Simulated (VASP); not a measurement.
# K3Hg (P1) in VASP: a series of runs

Runs on K3Hg. Level: PBEsol. Tasks: single point.

Program: VASP 6.6.1. These are calculated values, not measurements. Logs are shortened: lines on timing, memory, paths and dates and some standing lists are left out, and cuts for length are marked.

## 1. The cell of the first run

The typed cell holds 4 atoms: a = 6.409 Å, b = 6.572 Å, c = 6.409 Å, α = 59.85°, β = 59.48°, γ = 60.68°.

## 2. Single point, PBEsol

INCAR reads:

```
SYSTEM = K3Hg
PREC = Accurate
ENCUT = 520
EDIFF = 1E-6
ISMEAR = 1
SIGMA = 0.05
LREAL = .FALSE.
LASPH = .TRUE.
NELM = 100
ALGO = Normal
ISIF = 2
LWAVE = .FALSE.
LCHARG = .TRUE.
GGA = PS
LELF = .TRUE.
LVHAR = .TRUE.
NBANDS = 28
```

KPOINTS reads:

```
Automatic mesh
0
G
  3 3 3
  0 0 0
```

POSCAR reads:

```
K3Hg
1.0
    0.0225800000      4.5450000000      4.5190100000
    4.6754500000     -0.0764200000      4.6180100000
    4.5472700000      4.5158200000      0.0517600000
K Hg
3 1
Direct
    0.2513300000      0.2478600000      0.2576400000
    0.7566700000      0.7480600000      0.7436800000
    0.5048100000      0.5088400000      0.4930700000
    0.9948300000      0.9996500000      0.0066000000
```

Potentials or basis: VASP PAW PBE potentials, release 64 (K_sv, Hg).

Command:

```console
> cat potpaw_PBE.64/K_sv/POTCAR potpaw_PBE.64/Hg/POTCAR > POTCAR
> mpirun -np 1 vasp_std > vasp.out
```

OUTCAR:

```text
SYSTEM = K3Hg
   PREC = Accurate
   ENCUT = 520
   EDIFF = 1E-6
   ISMEAR = 1
   LREAL = .FALSE.
   LASPH = .TRUE.
   NELM = 100
   ISIF = 2
   GGA = PS

 ion  position               nearest neighbor table
   1  0.251  0.248  0.258-
   2  0.757  0.748  0.744-   4 3.83
   3  0.505  0.509  0.493-
   4  0.995  1.000  0.007-   2 3.83

  LATTYP: Found a triclinic cell.
 ALAT       =     6.4773248639
 B/A-ratio  =     2.4070599086
 C/A-ratio  =     1.0146223271
 COS(alpha) =     0.0034682195
 COS(beta)  =     0.5176797280
 COS(gamma) =     0.8075935629

  Lattice vectors:

 A1 = (  -0.1281800000,   4.5922400000,  -4.5662500000)
 A2 = (   8.9437800000,   9.0788800000,  -8.9817400000)
 A3 = (  -4.6754500000,   0.0764200000,  -4.6180100000)

Analysis of symmetry for initial positions (statically):
=====================================================================
 Subroutine PRICEL returns:
 Original cell was already a primitive cell.

 Routine SETGRP: Setting up the symmetry group for a
 triclinic supercell.

 Subroutine GETGRP returns: Found  1 space group operations
 (whereof  1 operations were pure point group operations)
 out of a pool of  2 trial point group operations.

The static configuration has the point symmetry C_1 .

Analysis of symmetry for dynamics (positions and initial velocities):
=====================================================================
 Subroutine PRICEL returns:
 Original cell was already a primitive cell.

 Routine SETGRP: Setting up the symmetry group for a
 triclinic supercell.

 Subroutine GETGRP returns: Found  1 space group operations
 (whereof  1 operations were pure point group operations)
 out of a pool of  2 trial point group operations.

The dynamic configuration has the point symmetry C_1 .

 Subroutine INISYM returns: Found  1 space group operations
 (whereof  1 operations are pure point group operations),
 and found     1 'primitive' translations

----------------------------------------------------------------------------------------

                                     Primitive cell

  volume of cell :     190.8536

  direct lattice vectors                    reciprocal lattice vectors
     0.022580000  4.545000000  4.519010000    -0.109288278  0.108760542  0.112447431
     4.675450000 -0.076420000  4.618010000     0.105692480 -0.107663642  0.107754734
[... 76 lines left out ...]
   ENCUT  =  520.0 eV  38.22 Ry    6.18 a.u.  11.92 12.22 11.92*2*pi/ulx,y,z
   NELM   =    100;   NELMIN=  2; NELMDL= -5     # of ELM steps
   EDIFF  = 0.1E-05   stopping-criterion for ELM
   LREAL  =      F    real-space projection
   EDIFFG = 0.1E-04   stopping-criterion for IOM
   NSW    =      0    number of steps for IOM
   IBRION =     -1    ionic relax: 0-MD 1-quasi-New 2-CG
   NFREE  =      0    steps in history (QN), initial steepest desc. (CG)
   ISIF   =      2    stress and relaxation
   ISYM   =      2    0-nonsym 1-usesym 2-fastsym
   POTIM  = 0.5000    time-step for ionic-motion
   TEBEG  =    0.0;   TEEND  =   0.0 temperature during run
   PSTRESS=    0.0 pullay stress
   NELECT =      39.0000    total number of electrons
   NUPDOWN=      -1.0000    fix difference up-down
   EMIN   =  10.00;   EMAX   =-10.00  energy-range for DOS
   EFERMI =   0.00;   METHOD = LEGACY
   ISMEAR =     1;   SIGMA  =   0.05  broadening in eV -4-tet -1-fermi 0-gaus
   EFERMI_NEDOS =   21; number of points for ismear=-14 and -15
   IALGO  =     38    algorithm
   IMIX   =      4    mixing-type and parameters
     AMIX     =   0.40;   BMIX     =  1.00
     AMIX_MAG =   1.60;   BMIX_MAG =  1.00
  volume/ion in A,a.u.               =      47.71       321.99
  Fermi-wavevector in a.u.,A,eV,Ry     =   0.964265  1.822196 12.650785  0.929806
  Thomas-Fermi vector in A             =   2.093881
   LORBIT       =      0    0 simple, 1 ext, 2 COOP (PROOUT), +10 PAW based schemes
   GGA     = PS    functional components
   LHFCALC =     F    Hartree Fock is set to
   AEXX    =    0.0000 exact exchange contribution
   IVDW    =     0    specifies the selected vdW correction
   LEPSILON=     F    determine dielectric tensor
   LRPA    =     F    only Hartree local field effects (RPA)
 non-spin polarized calculation
 Methfessel and Paxton  Order N= 1 SIGMA  =   0.05
  energy-cutoff  :      520.00
  volume of cell :      190.85
 maximum number of plane-waves:      5162
   NGX = 23   NGY = 25   NGZ = 23

 number of electron      38.9999999 magnetization

 Free energy of the ion-electron system (eV)
  ---------------------------------------------------
  ext. energy  EPLUGINS =         0.00000000
  ---------------------------------------------------
  free energy    TOTEN  =        -4.25287991 eV

  energy without entropy =       -4.25172047  energy(sigma->0) =       -4.25249343

 E-fermi :   1.1450     XC(G=0):  -7.0475

 val. band max:        0.8753082584   @ k =   0.0000   0.0000   0.0000
 cond. band min:       1.1484177668   @ k =   0.3333   0.0000   0.3333
 fundamental gap:      0.2731095084
 Fermi energy:         1.1449832837

 k-point     1 :       0.0000    0.0000    0.0000
  band No.  band energies     occupation
      1     -31.4284      2.00000
      2     -31.0326      2.00000
      3     -31.0256      2.00000
      4     -15.0034      2.00000
      5     -15.0028      2.00000
      6     -14.9835      2.00000
[... 423 lines left out ...]
     27       4.1527      0.00000
     28       4.7082      0.00000

------------------------ aborting loop because EDIFF is reached ----------------------------------------

  FORCE on cell =-STRESS in cart. coord.  units (eV):
  Direction    XX          YY          ZZ          XY          YZ          ZX
  --------------------------------------------------------------------------------------
  -------------------------------------------------------------------------------------
  Total       -0.0985713     -0.2617770     -0.1759041      0.0214417      0.1587426     -0.0017692
  in kB       -0.8274863     -2.1975654     -1.4766793      0.1799987      1.3326120     -0.0148525
  external PRESSURE =      -1.5005770 kB  Pullay stress =       0.0000000 kB

 VOLUME and BASIS-vectors are now :
 -----------------------------------------------------------------------------
  energy-cutoff  :      520.00
  volume of cell :      190.85
      direct lattice vectors                 reciprocal lattice vectors
     0.022580000  4.545000000  4.519010000    -0.109288278  0.108760542  0.112447431
     4.675450000 -0.076420000  4.618010000     0.105692480 -0.107663642  0.107754734
     4.547270000  4.515820000  0.051760000     0.111783075  0.110158439 -0.111350532

 POSITION                                       TOTAL-FORCE (eV/Angst)
 -----------------------------------------------------------------------------------
      2.33609      2.28681      2.29372        -0.035704      0.006749      0.000255
      6.89632      6.74022      6.91244         0.055135     -0.028605      0.028320
      4.63258      4.48209      4.65659        -0.011595      0.019162     -0.029820
      4.72629      4.47491      9.11238        -0.007836      0.002694      0.001244
 -----------------------------------------------------------------------------------
    total drift:                                0.000095      0.000115      0.000101

  FREE ENERGIE OF THE ION-ELECTRON SYSTEM (eV)
  ---------------------------------------------------
  free  energy   TOTEN  =        -4.2528799062 eV

  energy  without entropy=       -4.2517204729  energy(sigma->0) =       -4.25249343
```

OSZICAR:

```text
N       E                     dE             d eps       ncg     rms          rms(c)
DAV:   1     0.284668894926E+03    0.28467E+03   -0.17121E+04   784   0.118E+03
DAV:   2     0.163854076120E+02   -0.26828E+03   -0.26234E+03   832   0.343E+02
DAV:   3    -0.337949124347E+01   -0.19765E+02   -0.19514E+02  1240   0.745E+01
DAV:   4    -0.428206344920E+01   -0.90257E+00   -0.89981E+00  1108   0.130E+01
DAV:   5    -0.432861572236E+01   -0.46552E-01   -0.46545E-01  1136   0.230E+00    0.413E+00
DAV:   6    -0.426572654378E+01    0.62889E-01   -0.17144E-01   896   0.232E+00    0.263E+00
DAV:   7    -0.425348799701E+01    0.12239E-01   -0.39821E-02  1184   0.104E+00    0.123E+00
DAV:   8    -0.425282187429E+01    0.66612E-03   -0.83062E-03  1016   0.383E-01    0.145E-01
DAV:   9    -0.425283679640E+01   -0.14922E-04   -0.82957E-04   980   0.144E-01    0.589E-02
DAV:  10    -0.425288706664E+01   -0.50270E-04   -0.14579E-04  1136   0.728E-02    0.263E-02
DAV:  11    -0.425288083610E+01    0.62305E-05   -0.18575E-05   996   0.268E-02    0.137E-02
DAV:  12    -0.425287990620E+01    0.92990E-06   -0.20296E-06   832   0.749E-03
   1 F= -.42528799E+01 E0= -.42524934E+01  d E =-.115943E-02
```

stdout:

```text
POSCAR found type information on POSCAR K Hg
 POSCAR found :  2 types and       4 ions
 scaLAPACK will be used
 -----------------------------------------------------------------------------
|                                                                             |
|                                                                             |
|     You enforced a specific xc type in the INCAR file but a different       |
|     I HOPE YOU KNOW WHAT YOU ARE DOING!                                     |
|                                                                             |
 -----------------------------------------------------------------------------

 LDA part: xc-table for (Slater+PW92), standard interpolation
 POSCAR, INCAR and KPOINTS ok, starting setup
 FFT: planning ... GRIDC
 FFT: planning ... GRID_SOFT
 FFT: planning ... GRID
 WAVECAR not read
 entering main loop
```

It took 87 s on 1 thread of Intel Xeon 6975P-C, shared host; peak memory 0.35 GiB.

What came out:

```
Free energy            : -4.2529 eV
Pressure               : -0.2 GPa
Largest force          : 0.068 eV/Å
Band gap on the k mesh : zero (an odd number of electrons rules out a gap without spin polarisation)
```

Forces on the atoms (eV/Å):
```
K   -0.036  0.007  0.000
K    0.055 -0.029  0.028
K   -0.012  0.019 -0.030
Hg  -0.008  0.003  0.001
```

Levels at points of the mesh, in eV from the Fermi level:
```tsv
k point	band 17	band 18	band 19	band 20	band 21	band 22
(0.00, 0.00, 0.00)	-7.32	-5.26	-0.27	0.31	0.42	0.45
```

Caveat: the k points lie up to 0.40 Å⁻¹ apart, too coarse for converged energies and pressures of a metal; the PAW data sets were made with another functional, which shifts forces and pressure a little; spin-orbit coupling is left out, which moves the levels of the heavy elements.

(Part 1 of 2 ends here.)
